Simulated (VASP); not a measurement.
# Gallium: formation energy of a vacancy on the Ga site, part 2 of 3

Wanted: what a vacancy on the Ga site costs in Gallium and how the lattice relaxes round it. The start is a cell from a database of measured crystal structures.

VASP 6.6.1; LDA; plane waves and PAW (Ga).

So far. Step 2 (The host at zero pressure): The run ended after 12 ionic steps, 0.044 eV below its first step, once forces and stress met EDIFFG = -0.02. Step 3 (Relax the host again, on a new basis): The start already met the threshold, so nothing moved.

### 4. The perfect supercell

System of this step: Gallium. Symmetry: Cmce, No. 64, orthorhombic system. Conventional cell: a = 4.400 Å, b = 7.508 Å, c = 4.494 Å, α = 90.00°, β = 90.00°, γ = 90.00°. Nearest to Ga lie 7 Ga at 2.45 to 2.72 Å.

The same cell, mesh and cutoff without the defect give the energy to subtract and, in a gapped host, the band edges to count from, so that most errors cancel.

The input, INCAR:

```
SYSTEM = Ga
PREC = Normal
ENCUT = 300
EDIFF = 1E-05
NELM = 120
ISMEAR = 1
SIGMA = 0.2
LREAL = Auto
ALGO = Fast
GGA = CA
NBANDS = 72
LORBIT = 11
LWAVE = .FALSE.
LCHARG = .FALSE.
KPAR = 4
LASPH = .TRUE.
```

The input, POSCAR:

```
Ga
1.0
    0.0000000000      7.5075537556      4.4940684660
    0.0000000000     -7.5075537556      4.4940684660
    8.8005333268      0.0000000000     -8.9881369320
Ga
32
Direct
    0.5364040417      0.3806992549      0.2500000000
    0.0364040418      0.8806992550      0.2500000000
    0.0364040418      0.3806992549      0.5000000000
    0.5364040418      0.8806992550      0.5000000000
    0.5364040418      0.3806992549      0.7500000000
    0.0364040418      0.8806992550      0.7500000000
    0.0364040418      0.3806992549      0.0000000000
    0.5364040418      0.8806992550      0.0000000000
    0.8806992550      0.5364040418      0.2500000000
    0.3806992550      0.0364040418      0.2500000000
    0.3806992550      0.5364040418      0.5000000000
    0.8806992550      0.0364040417      0.5000000000
    0.8806992550      0.5364040418      0.7500000000
    0.3806992550      0.0364040418      0.7500000000
    0.3806992550      0.5364040418      0.0000000000
    0.8806992550      0.0364040417      0.0000000000
    0.4635959582      0.6193007450      0.2500000000
    0.9635959583      0.1193007451      0.2500000000
    0.9635959582      0.6193007450      0.5000000000
    0.4635959583      0.1193007451      0.5000000000
    0.4635959582      0.6193007450      0.7500000000
    0.9635959583      0.1193007451      0.7500000000
    0.9635959582      0.6193007450      0.0000000000
    0.4635959583      0.1193007451      0.0000000000
    0.1193007451      0.4635959582      0.2500000000
    0.6193007450      0.9635959582      0.2500000000
    0.6193007451      0.4635959582      0.5000000000
    0.1193007450      0.9635959582      0.5000000000
    0.1193007450      0.4635959582      0.7500000000
    0.6193007450      0.9635959582      0.7500000000
    0.6193007450      0.4635959582      0.0000000000
    0.1193007450      0.9635959582      0.0000000000
```

The input, KPOINTS:

```
Automatic mesh
0
Gamma
6 6 6
0 0 0
```

Potentials, in the order of the species: Ga (LDA family, release 64).

Command:

```console
$ mpirun -np 4 vasp_std
```

Output:

```text
[banner, memory and clock lines left out]
running    4 mpi-ranks, on    1 nodes
 distrk:  each k-point on    1 cores,    4 groups
 distr:  one band on    1 cores,    1 groups

 POSCAR found type information on POSCAR Ga
 POSCAR found :  1 types and      32 ions
 LDA part: xc-table for (Slater(with rela. corr.)+CA(PZ))
 , standard interpolation
 POSCAR, INCAR and KPOINTS ok, starting setup
 FFT: planning ... GRIDC
 FFT: planning ... GRID_SOFT
 FFT: planning ... GRID
 WAVECAR not read
 entering main loop
       N       E                     dE             d eps       ncg     rms          rms(c)
DAV:   1     0.191029860357E+03    0.19103E+03   -0.24027E+04  7488   0.693E+02
DAV:   2    -0.968695406977E+02   -0.28790E+03   -0.27048E+03  8816   0.126E+02
DAV:   3    -0.116952913569E+03   -0.20083E+02   -0.19408E+02  9336   0.319E+01
DAV:   4    -0.117302714625E+03   -0.34980E+00   -0.34618E+00  9088   0.418E+00
DAV:   5    -0.117308046565E+03   -0.53319E-02   -0.53222E-02  9016   0.413E-01    0.153E+01
RMM:   6    -0.116114437037E+03    0.11936E+01   -0.15564E-01  7558   0.152E+00    0.883E+00
RMM:   7    -0.115446766721E+03    0.66767E+00   -0.34773E-01  7955   0.219E+00    0.625E-01
RMM:   8    -0.115446514909E+03    0.25181E-03   -0.19975E-02  8555   0.388E-01    0.778E-02
RMM:   9    -0.115446738876E+03   -0.22397E-03   -0.29486E-03  9196   0.122E-01    0.321E-02
RMM:  10    -0.115446784483E+03   -0.45608E-04   -0.51334E-04  9208   0.475E-02    0.193E-02
RMM:  11    -0.115446789869E+03   -0.53856E-05   -0.94240E-05  8304   0.196E-02
   1 F= -.11544679E+03 E0= -.11545107E+03  d E =0.128291E-01
```

The job ended after 1.9 min (4 MPI ranks of AMD EPYC 9R45, shared host; peak memory 2.4 GiB; 7.8 min of CPU time).

OUTCAR, selected parts (step 4):

```text
  LATTYP: Found a base centered orthorhombic cell.
 ALAT       =     8.9881369320
 B/A-ratio  =     1.6705472585
 C/A-ratio  =     0.9791276427

 Found     52 irreducible k-points:

   k-points           NKPTS =     52   k-points in BZ     NKDIM =     52   number of bands    NBANDS=     72

   dimension x,y,z NGX =    40 NGY =   40 NGZ =   54
   dimension x,y,z NGXF=    80 NGYF=   80 NGZF=  108

   ENCUT  =  300.0 eV  22.05 Ry    4.70 a.u.  12.36 12.36 17.77*2*pi/ulx,y,z

   NELECT =      96.0000    total number of electrons

 E-fermi :   2.7855

 k-point     1 :       0.0000    0.0000    0.0000
  band No.  band energies     occupation
    ...
     48       2.6098      2.01495
     49       2.6098      2.01495
     50       2.6098      2.01495
     51       2.7950      0.91997
     52       2.7950      0.91983
     53       2.9025      0.17372
     54       2.9025      0.17363
     55       3.3467     -0.00053
     56       3.3467     -0.00053
     57       3.3467     -0.00053
    ...

 k-point     2 :       0.1667    0.0000   -0.0000
  band No.  band energies     occupation
    ...
     44       1.8858      2.00000
     45       2.2020      2.00029
     46       2.2565      2.00118
     47       2.4606      2.04385
     48       2.5528      2.06967
     49       2.8846      0.26491
     50       2.9874     -0.05219
     51       3.0906     -0.05302
     52       3.2145     -0.00973
     53       3.2402     -0.00600
    ...

  Total        2.4101365      1.4085302     -2.6604532      0.0000000      0.0000000      0.0000000
  in kB        6.5024212      3.8001403     -7.1777624      0.0000000      0.0000000      0.0000000
  external PRESSURE =       1.0415997 kB  Pullay stress =       0.0000000 kB

  energy-cutoff  :      300.00
  volume of cell :      593.85
      direct lattice vectors                 reciprocal lattice vectors
     0.000000000  7.507553756  4.494068466     0.113629477  0.066599590  0.111257762
     0.000000000 -7.507553756  4.494068466     0.113629477 -0.066599590  0.111257762
     8.800533327  0.000000000 -8.988136932     0.113629477  0.000000000  0.000000000

 POSITION                                       TOTAL-FORCE (eV/Angst)
 -----------------------------------------------------------------------------------
      2.20013      1.16896      1.87449         0.000000      0.015249     -0.010979
      2.20013     -6.33859      1.87449         0.000000      0.015249     -0.010979
      4.40027     -2.58481     -2.61958        -0.000000      0.015249     -0.010979
      4.40027     -2.58481      1.87449         0.000000      0.015249     -0.010979
      6.60040      1.16896     -2.61958         0.000000      0.015249     -0.010979
      6.60040     -6.33859     -2.61958        -0.000000      0.015249     -0.010979
      0.00000     -2.58481      1.87449         0.000000      0.015249     -0.010979
      0.00000     -2.58481      6.36856         0.000000      0.015249     -0.010979
      2.20013      2.58481      4.12153         0.000000     -0.015249     -0.010979
      2.20013      2.58481     -0.37254        -0.000000     -0.015249     -0.010979
      4.40027     -1.16896     -0.37254         0.000000     -0.015249     -0.010979
      4.40027      6.33859     -0.37254        -0.000000     -0.015249     -0.010979
      6.60040      2.58481     -0.37254        -0.000000     -0.015249     -0.010979
      6.60040      2.58481     -4.86661         0.000000     -0.015249     -0.010979
      0.00000     -1.16896      4.12153        -0.000000     -0.015249     -0.010979
      0.00000      6.33859      4.12153        -0.000000     -0.015249     -0.010979
      2.20013     -1.16896      2.61958        -0.000000     -0.015249      0.010979
      2.20013      6.33859      2.61958        -0.000000     -0.015249      0.010979
      4.40027      2.58481      2.61958        -0.000000     -0.015249      0.010979
      4.40027      2.58481     -1.87449         0.000000     -0.015249      0.010979
      6.60040     -1.16896     -1.87449         0.000000     -0.015249      0.010979
      6.60040      6.33859     -1.87449         0.000000     -0.015249      0.010979
      0.00000      2.58481      7.11365         0.000000     -0.015249      0.010979
      0.00000      2.58481      2.61958        -0.000000     -0.015249      0.010979
      2.20013     -2.58481      0.37254        -0.000000      0.015249      0.010979
      2.20013     -2.58481      4.86661        -0.000000      0.015249      0.010979
      4.40027      1.16896      0.37254         0.000000      0.015249      0.010979
      4.40027     -6.33859      0.37254         0.000000      0.015249      0.010979
      6.60040     -2.58481     -4.12153         0.000000      0.015249      0.010979
      6.60040     -2.58481      0.37254        -0.000000      0.015249      0.010979
      0.00000      1.16896      4.86661         0.000000      0.015249      0.010979
      0.00000     -6.33859      4.86661        -0.000000      0.015249      0.010979
 -----------------------------------------------------------------------------------
    total drift:                                0.000000      0.000000     -0.000000

  FREE ENERGIE OF THE ION-ELECTRON SYSTEM (eV)
  ---------------------------------------------------
  free  energy   TOTEN  =      -115.4467898687 eV

  energy  without entropy=     -115.4596189717  energy(sigma->0) =     -115.45106624

 total charge
# of ion       s       p       d       tot
------------------------------------------
    1        1.175   1.130   0.092   2.396
    2        1.175   1.130   0.092   2.396
    3        1.175   1.130   0.092   2.396
    4        1.175   1.130   0.092   2.396
    5        1.175   1.130   0.092   2.396
    6        1.175   1.130   0.092   2.396
    7        1.175   1.130   0.092   2.396
    8        1.175   1.130   0.092   2.396
    9        1.175   1.130   0.092   2.396
   10        1.175   1.130   0.092   2.396
   11        1.175   1.130   0.092   2.396
   12        1.175   1.130   0.092   2.396
   13        1.175   1.130   0.092   2.396
   14        1.175   1.130   0.092   2.396
   15        1.175   1.130   0.092   2.396
   16        1.175   1.130   0.092   2.396
   17        1.175   1.130   0.092   2.396
   18        1.175   1.130   0.092   2.396
   19        1.175   1.130   0.092   2.396
   20        1.175   1.130   0.092   2.396
   21        1.175   1.130   0.092   2.396
   22        1.175   1.130   0.092   2.396
   23        1.175   1.130   0.092   2.396
   24        1.175   1.130   0.092   2.396
   25        1.175   1.130   0.092   2.396
   26        1.175   1.130   0.092   2.396
   27        1.175   1.130   0.092   2.396
   28        1.175   1.130   0.092   2.396
   29        1.175   1.130   0.092   2.396
   30        1.175   1.130   0.092   2.396
   31        1.175   1.130   0.092   2.396
   32        1.175   1.130   0.092   2.396
--------------------------------------------------
tot         37.586  36.145   2.939  76.670

[... 2 parts as in an earlier step ...]

[... 7 further parts left out ...]
```

Numbers from this step:

```yaml
electrons: 96
free_energy_toten: -115.4468 eV
energy_at_zero_smearing: -115.4511 eV
fermi_energy: 2.785 eV
```

The host is treated as a metal, as its relaxation found a gap under 0.3 eV or none, and only the neutral defect is run.

(Part 2 of 3 ends here.)

[Lines on the potential files, build, host, timing and source positions are cut from VASP's logs without a mark.]

[Logs are printed without paths, hosts, clocks, repeated set-up lines and the standing remarks that a program may print on its own settings, such as how far it seeks lower states.]

[Hosts, paths, dates, database ids (printed as entryN), source tags and the programs' standing remarks are cut or masked in the printed files.]

[In band tables of VASP the shares of atoms and orbitals are scaled to a sum of 1 inside the atoms' spheres.]

[Runs that stopped without an error message from VASP are left out.]
